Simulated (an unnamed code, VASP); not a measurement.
# TiS2: VASP beside the unnamed code, part 2 of 2

Aim: how closely do two programs agree when they are given the same cell, functional and k mesh? The cell is taken from a series of runs on this material, whose earlier steps may have relaxed, scaled, displaced or heated it; both programs get it as it stands.

VASP 6.6.1 and the unnamed code.

So far: The structure; VASP: zone-centre phonons, PBE with D3(BJ).

### Step 3. The unnamed code: zone-centre phonons, PBE with D3(BJ)

Level of this step: the unnamed code beside VASP: Kohn-Sham DFT, plane waves, PBE with D3(BJ) (unnamed code).

The unnamed code runs on its default PAW (the set named soft_2) files.

The same cell, functional, mesh and smearing now go to the unnamed code, which takes its cutoff from its data sets.

Contents of input.yaml:

```yaml
crystal:
  lattice:
    - [3.3608889498, 0.0, 0.0]
    - [-1.6804444749, 2.9106152098, 0.0]
    - [0.0, 0.0, 5.5208823614]
  atoms:
    - { symbol: Ti, position: [0.0, 0.0, 0.0] }
    - { symbol: S, position: [0.3333333333, 0.6666666667, 0.258589402] }
    - { symbol: S, position: [0.6666666667, 0.3333333333, 0.741410598] }
kpoints:
  mp_grid: { grid: [15, 15, 8] }
hamiltonian:
  xc: pbe
  dispersion: d3bj
scf:
  occupations: { method: methfessel_paxton, width: 0.15 }
output:
  eigenvalues: true
phonons:
  method: dfpt
```

The run is started by

```sh
$ dft run input.yaml --threads 4 --pin off --max-ram 7168MiB --backend cpu --events-out ev --progress --plain --runs-dir out
```

Numbers of over 12 decimals in the logs are rounded to 6 here.

Output:

```text
Engine: dft, aarch64-unknown-linux-gnu
Pseudopotentials: kind: paw
Pseudopotential: Ti, paw, valence charge 12, recommended cutoff 420 eV (normal), Ti.paw
Pseudopotential: S, paw, valence charge 6, recommended cutoff 420 eV (normal), S.paw
Functional definition: PBE
  parameter kappa = 0.804
  parameter beta = 0.066725
  exchange = pbe_x(kappa = kappa, mu = beta*pi^2/3)
  correlation = pbe_c(beta = beta)
Crystal: 3 atoms, lattice volume = 54.007 Å³
Basis set: ecut = 420 eV, 1099 PW (Γ), exchange–correlation on 48×48×80 points (8 copies of the dense FFT grid, shifted against one another)
Bands: 16, of which v1, the nominal top of the filled ones, is band 12 counted from 1 (11 counted from 0)
Symmetry: 12 space group operations
k-points: 488 of 1800 (irreducible under 2 space group operations, time reversal used)
Non-local potential: Ti, projectors of the file, l = 0: 3, l = 1: 2, l = 2: 3, l = 3: 1
Non-local potential: S, projectors of the file, l = 0: 2, l = 1: 2, l = 2: 2
PAW form: soft (Blöchl's): semilocal exchange-correlation on the pseudo side does not see the compensation charge
PAW one-centre angular grid: Ti, 590 points (default); XC on 64 Gauss nodes
PAW one-centre angular grid: S, 110 points (default); XC on 64 Gauss nodes
Initial density: superposition of atomic densities (neutral atoms: chi_scale 0, normalization atom), corrected by the library's trained network
Initial wavefunctions: pseudopotential atomic-orbital guess
Functional: x = pbe(κ = 0.804, μ = 0.219515), c = pbe(β = 0.066725)
SCF iter   1: F=—  HF=-4308.844283 eV  |F-HF|=—  |Δ(HF+E_count)|=         —  Δρ=3.93e-3  dr2=1.58e-2  ethr=1.77e-3  ⟨swp⟩=5.0  Hψ=40355  notcnv=0
preconditioner: auto → Kerker (q_TF=auto, 2.383 Å⁻¹)  [metal: Δε(μ)=0.026 eV  Ē_g=7.212 eV  σ=0.150 eV  W_gap=0.15  n_scr=10 (ndim 8)  ℏωp=20.2 eV  f_vac=0.004  D(μ)=0.39/eV (n_scr^D=0)]
SCF iter   2: F=—  HF=-4308.842541 eV  |F-HF|=—  |Δ(HF+E_count)|=   1.74e-3  S|Δr|=    0.00e0  Δρ=1.91e-3  dr2=4.06e-3  ethr=6.57e-5  ⟨swp⟩=1.0  Hψ=11712  notcnv=0
SCF iter   3: F=—  HF=-4308.842371 eV  |F-HF|=—  |Δ(HF+E_count)|=   1.70e-4  S|Δr|=    0.00e0  Δρ=2.48e-4  dr2=1.14e-4  ethr=1.69e-5  ⟨swp⟩=1.7  Hψ=8171  notcnv=0
SCF iter   4: F=—  HF=-4308.842362 eV  |F-HF|=—  |Δ(HF+E_count)|=   8.65e-6  S|Δr|=    0.00e0  Δρ=9.10e-5  dr2=6.62e-6  ethr=4.75e-7  ⟨swp⟩=2.3  Hψ=10424  notcnv=0
SCF iter   5: F=—  HF=-4308.842364 eV  |F-HF|=—  |Δ(HF+E_count)|=   1.60e-6  S|Δr|=    0.00e0  Δρ=2.32e-5  dr2=6.33e-7  ethr=2.76e-8  ⟨swp⟩=2.0  Hψ=10702  notcnv=0
SCF iter   6: F=—  HF=-4308.842364 eV  |F-HF|=—  |Δ(HF+E_count)|=   4.03e-7  S|Δr|=    0.00e0  Δρ=5.57e-6  dr2=2.78e-8  ethr=2.64e-9  ⟨swp⟩=2.0  Hψ=10799  notcnv=0
SCF iter   7: F=—  HF=-4308.842364 eV  |F-HF|=—  |Δ(HF+E_count)|=   2.09e-8  S|Δr|=    0.00e0  Δρ=1.88e-6  dr2=3.11e-9  ethr=1.16e-10  ⟨swp⟩=2.0  Hψ=10897  notcnv=0
SCF iter   8: F=—  HF=-4308.842364 eV  |F-HF|=—  |Δ(HF+E_count)|=   2.98e-9  S|Δr|=    0.00e0  Δρ=5.93e-7  dr2=2.50e-10  ethr=1.30e-11  ⟨swp⟩=2.1  Hψ=10935  notcnv=0
SCF iter   9: F=—  HF=-4308.842364 eV  |F-HF|=—  |Δ(HF+E_count)|=  3.57e-10  S|Δr|=    0.00e0  Δρ=1.37e-7  dr2=1.23e-11  ethr=1.04e-12  ⟨swp⟩=2.0  Hψ=11425  notcnv=0
SCF iter  10: F=-4308.842364 eV  HF=-4308.842364 eV  |F-HF|=9.09e-13  |Δ(HF+E_count)|=  1.09e-11  S|Δr|=    0.00e0  Δρ=3.39e-8  dr2=6.73e-13  ethr=1.00e-12  ⟨swp⟩=5.0  Hψ=30988  notcnv=0
SCF 1 converged in 10 iterations: F = -4308.842364 eV  dr2 = 6.73e-13
  greatest PAW one-centre occupation: 0.999 electrons in one spin orbital (limit 2), on the Ti atom at site 0 (counted from 0), in its partial waves of l = 0
DFPT response loops at Γ: preconditioner auto → Kerker (q_TF=auto, 2.383 Å⁻¹) (partly filled bands, converged f_vac=0.003); β = 1.00, the filter's whole step (`scf.mixing.beta` (0.50) is not read by the response loops under this deck's `scf.mixing.preconditioner`; to damp them name `kerker` or `kerker_dos`, under which they read `scf.mixing.beta`, and type it under 1.00, their step now; both keys bind the ground state too); Broyden in place of MSR1
SCF converged after 10 iterations
Stability not checked: this state was not tested for a lower state beside it, because cold or Methfessel-Paxton smearing, or corrected tetrahedra, fill the levels in a way that the test cannot read (fill_not_monotonic; see scf.lower_state_search)
Free energy (F): -4308.842364 eV
Harris-Foulkes:  -4308.842364 eV  (|F-HF|=9.09e-13)
Internal energy: -4308.843349 eV  (E = F + TS)
E sigma→0 (E₀):  -4308.842611 eV
Entropy (-TS):   0.000985 eV (0.328 meV/atom)
Fermi energy:    8.671470 eV
--- Per-component energies (eV) ---
  E_band       = -194.970572
  E_kinetic    = 487.159098
  E_local      = -1473.840380  (includes V_loc(G=0)·N_el)
  E_nonlocal   = 62.924282
  E_hartree    = 603.198127
  E_xc         = -293.157954
  E_vxc        = -298.795305  (∫ρ·V_xc dr)
  E_paw        = -2247.005317  (= ΣΔE_a)
  E_vpaw       = -178.814642  (= ΣTr[D̂ρ^β])
  E_aug_tail   = 0.000137  (compensation charges beyond the density's cutoff)
  E_ewald      = -1446.892030
  E_disp       = -1.229312  (pairwise vdW)
  E_smearing   = 0.000985  (= −TS)
  E_closure    = -0.000000  (closes the sum)
  Σ components = -4308.842364   (vs F -4308.842364, Δ=0.00e0)
--- Band table (eV; the first three rows and the last of 488) ---
  k-point 0: bands = [... 8 lower, 5.8771, 8.8249, 8.8249, 8.8339, 9.2060, 9.2060, 9.5474, 12.1381]
  k-point 1: bands = [... 8 lower, 5.8864, 8.3441, 8.7842, 8.7842, 9.2030, 9.2030, 9.8131, 12.2010]
  k-point 2: bands = [... 8 lower, 5.9093, 7.4766, 8.6906, 8.6906, 9.1940, 9.1940, 10.0835, 12.3528]
  k-point 487: bands = [... 8 lower, 5.2639, 5.5914, 6.0250, 6.8275, 9.6849, 10.3285, 10.5732, 11.6509]
--- Phonons (Γ-DFPT): 4 representative perturbations + reference, on 488 of 1800 k-points (Σ response iterations 12) ---
  k mesh reduced under 2 symmetry operations, with k and −k counted as one. Each operation leaves every solved perturbation unchanged. A smaller set is not used because it would not reduce the number of displacements times k-points to solve
  ASR residual: 1.636e-5 → 0.000e0 eV/Å²; symmetrization residual: 3.335e-6 eV/Å²
  pairwise dispersion correction: d3bj (s6 = 1.0, s8 = 0.7875, a1 = 0.4289, a2_bohr = 4.4407), with the weights of each atom's references fixed at the reference crystal's, and the forces and stress that the weights' published response gives there kept as a pressure on the atom's counted neighbours (hamiltonian.dispersion)
  ASR residual per site (eV/Å²): 4.43e-6 1.64e-5 1.64e-5
  Γ frequencies (cm⁻¹): 0.00 0.00 0.00 168.14 168.14 243.10 243.10 342.39 380.93
  non-analytic LO–TO correction: not included (Born effective charges unavailable; polar crystals: no LO–TO splitting at Γ)
```

It took 82 s on 4 threads of Arm Neoverse N1, shared host; peak memory 1.5 GiB.

### Step 4. Differences

Known differences besides the potentials themselves: the cutoff is 420 eV in the unnamed code and 500 eV in VASP; the unnamed code takes the dispersion share of the force constants at frozen C6 weights, VASP differentiates the full forces; VASP uses finite displacements, the unnamed code perturbation theory. Total energies have different zeros and are not compared.

Both answers:

| quantity | unnamed code | VASP | difference |
| --- | --- | --- | --- |
| optical mode 1 to 2 (cm⁻¹) | 168.1 | 168.8 | -0.39 % |
| optical mode 3 to 4 (cm⁻¹) | 243.1 | 243.3 | -0.09 % |
| optical mode 5 (cm⁻¹) | 342.4 | 342.5 | -0.03 % |
| optical mode 6 (cm⁻¹) | 380.9 | 382.0 | -0.28 % |

Modes are paired by rising frequency, not by their patterns, so a pair may set unlike modes beside each other; they are those without the splitting of longitudinal modes.

### Step 5. What came out

```
r.m.s. difference of the optical zone-centre modes, each program's sorted by frequency (zone-centre phonons, PBE with D3(BJ)) : 0.60 cm⁻¹
```

**Reading.** The r.m.s. difference of the optical zone-centre modes, each program's sorted by frequency is 0.60 cm⁻¹ (zone-centre phonons, PBE with D3(BJ)). How closely two codes agree says nothing of how well the functional describes the real material.

[Lines on the potential files, build, host, timing and source positions are cut from VASP's logs without a mark.]

[Logs are printed without paths, hosts, clocks, repeated set-up lines and the standing remarks that a program may print on its own settings, such as how far it seeks lower states.]

[Hosts, paths, dates, database ids (printed as entryN), source tags and the programs' standing remarks are cut or masked in the printed files.]

[VASP runs that did not converge can be left out without a line of their own.]
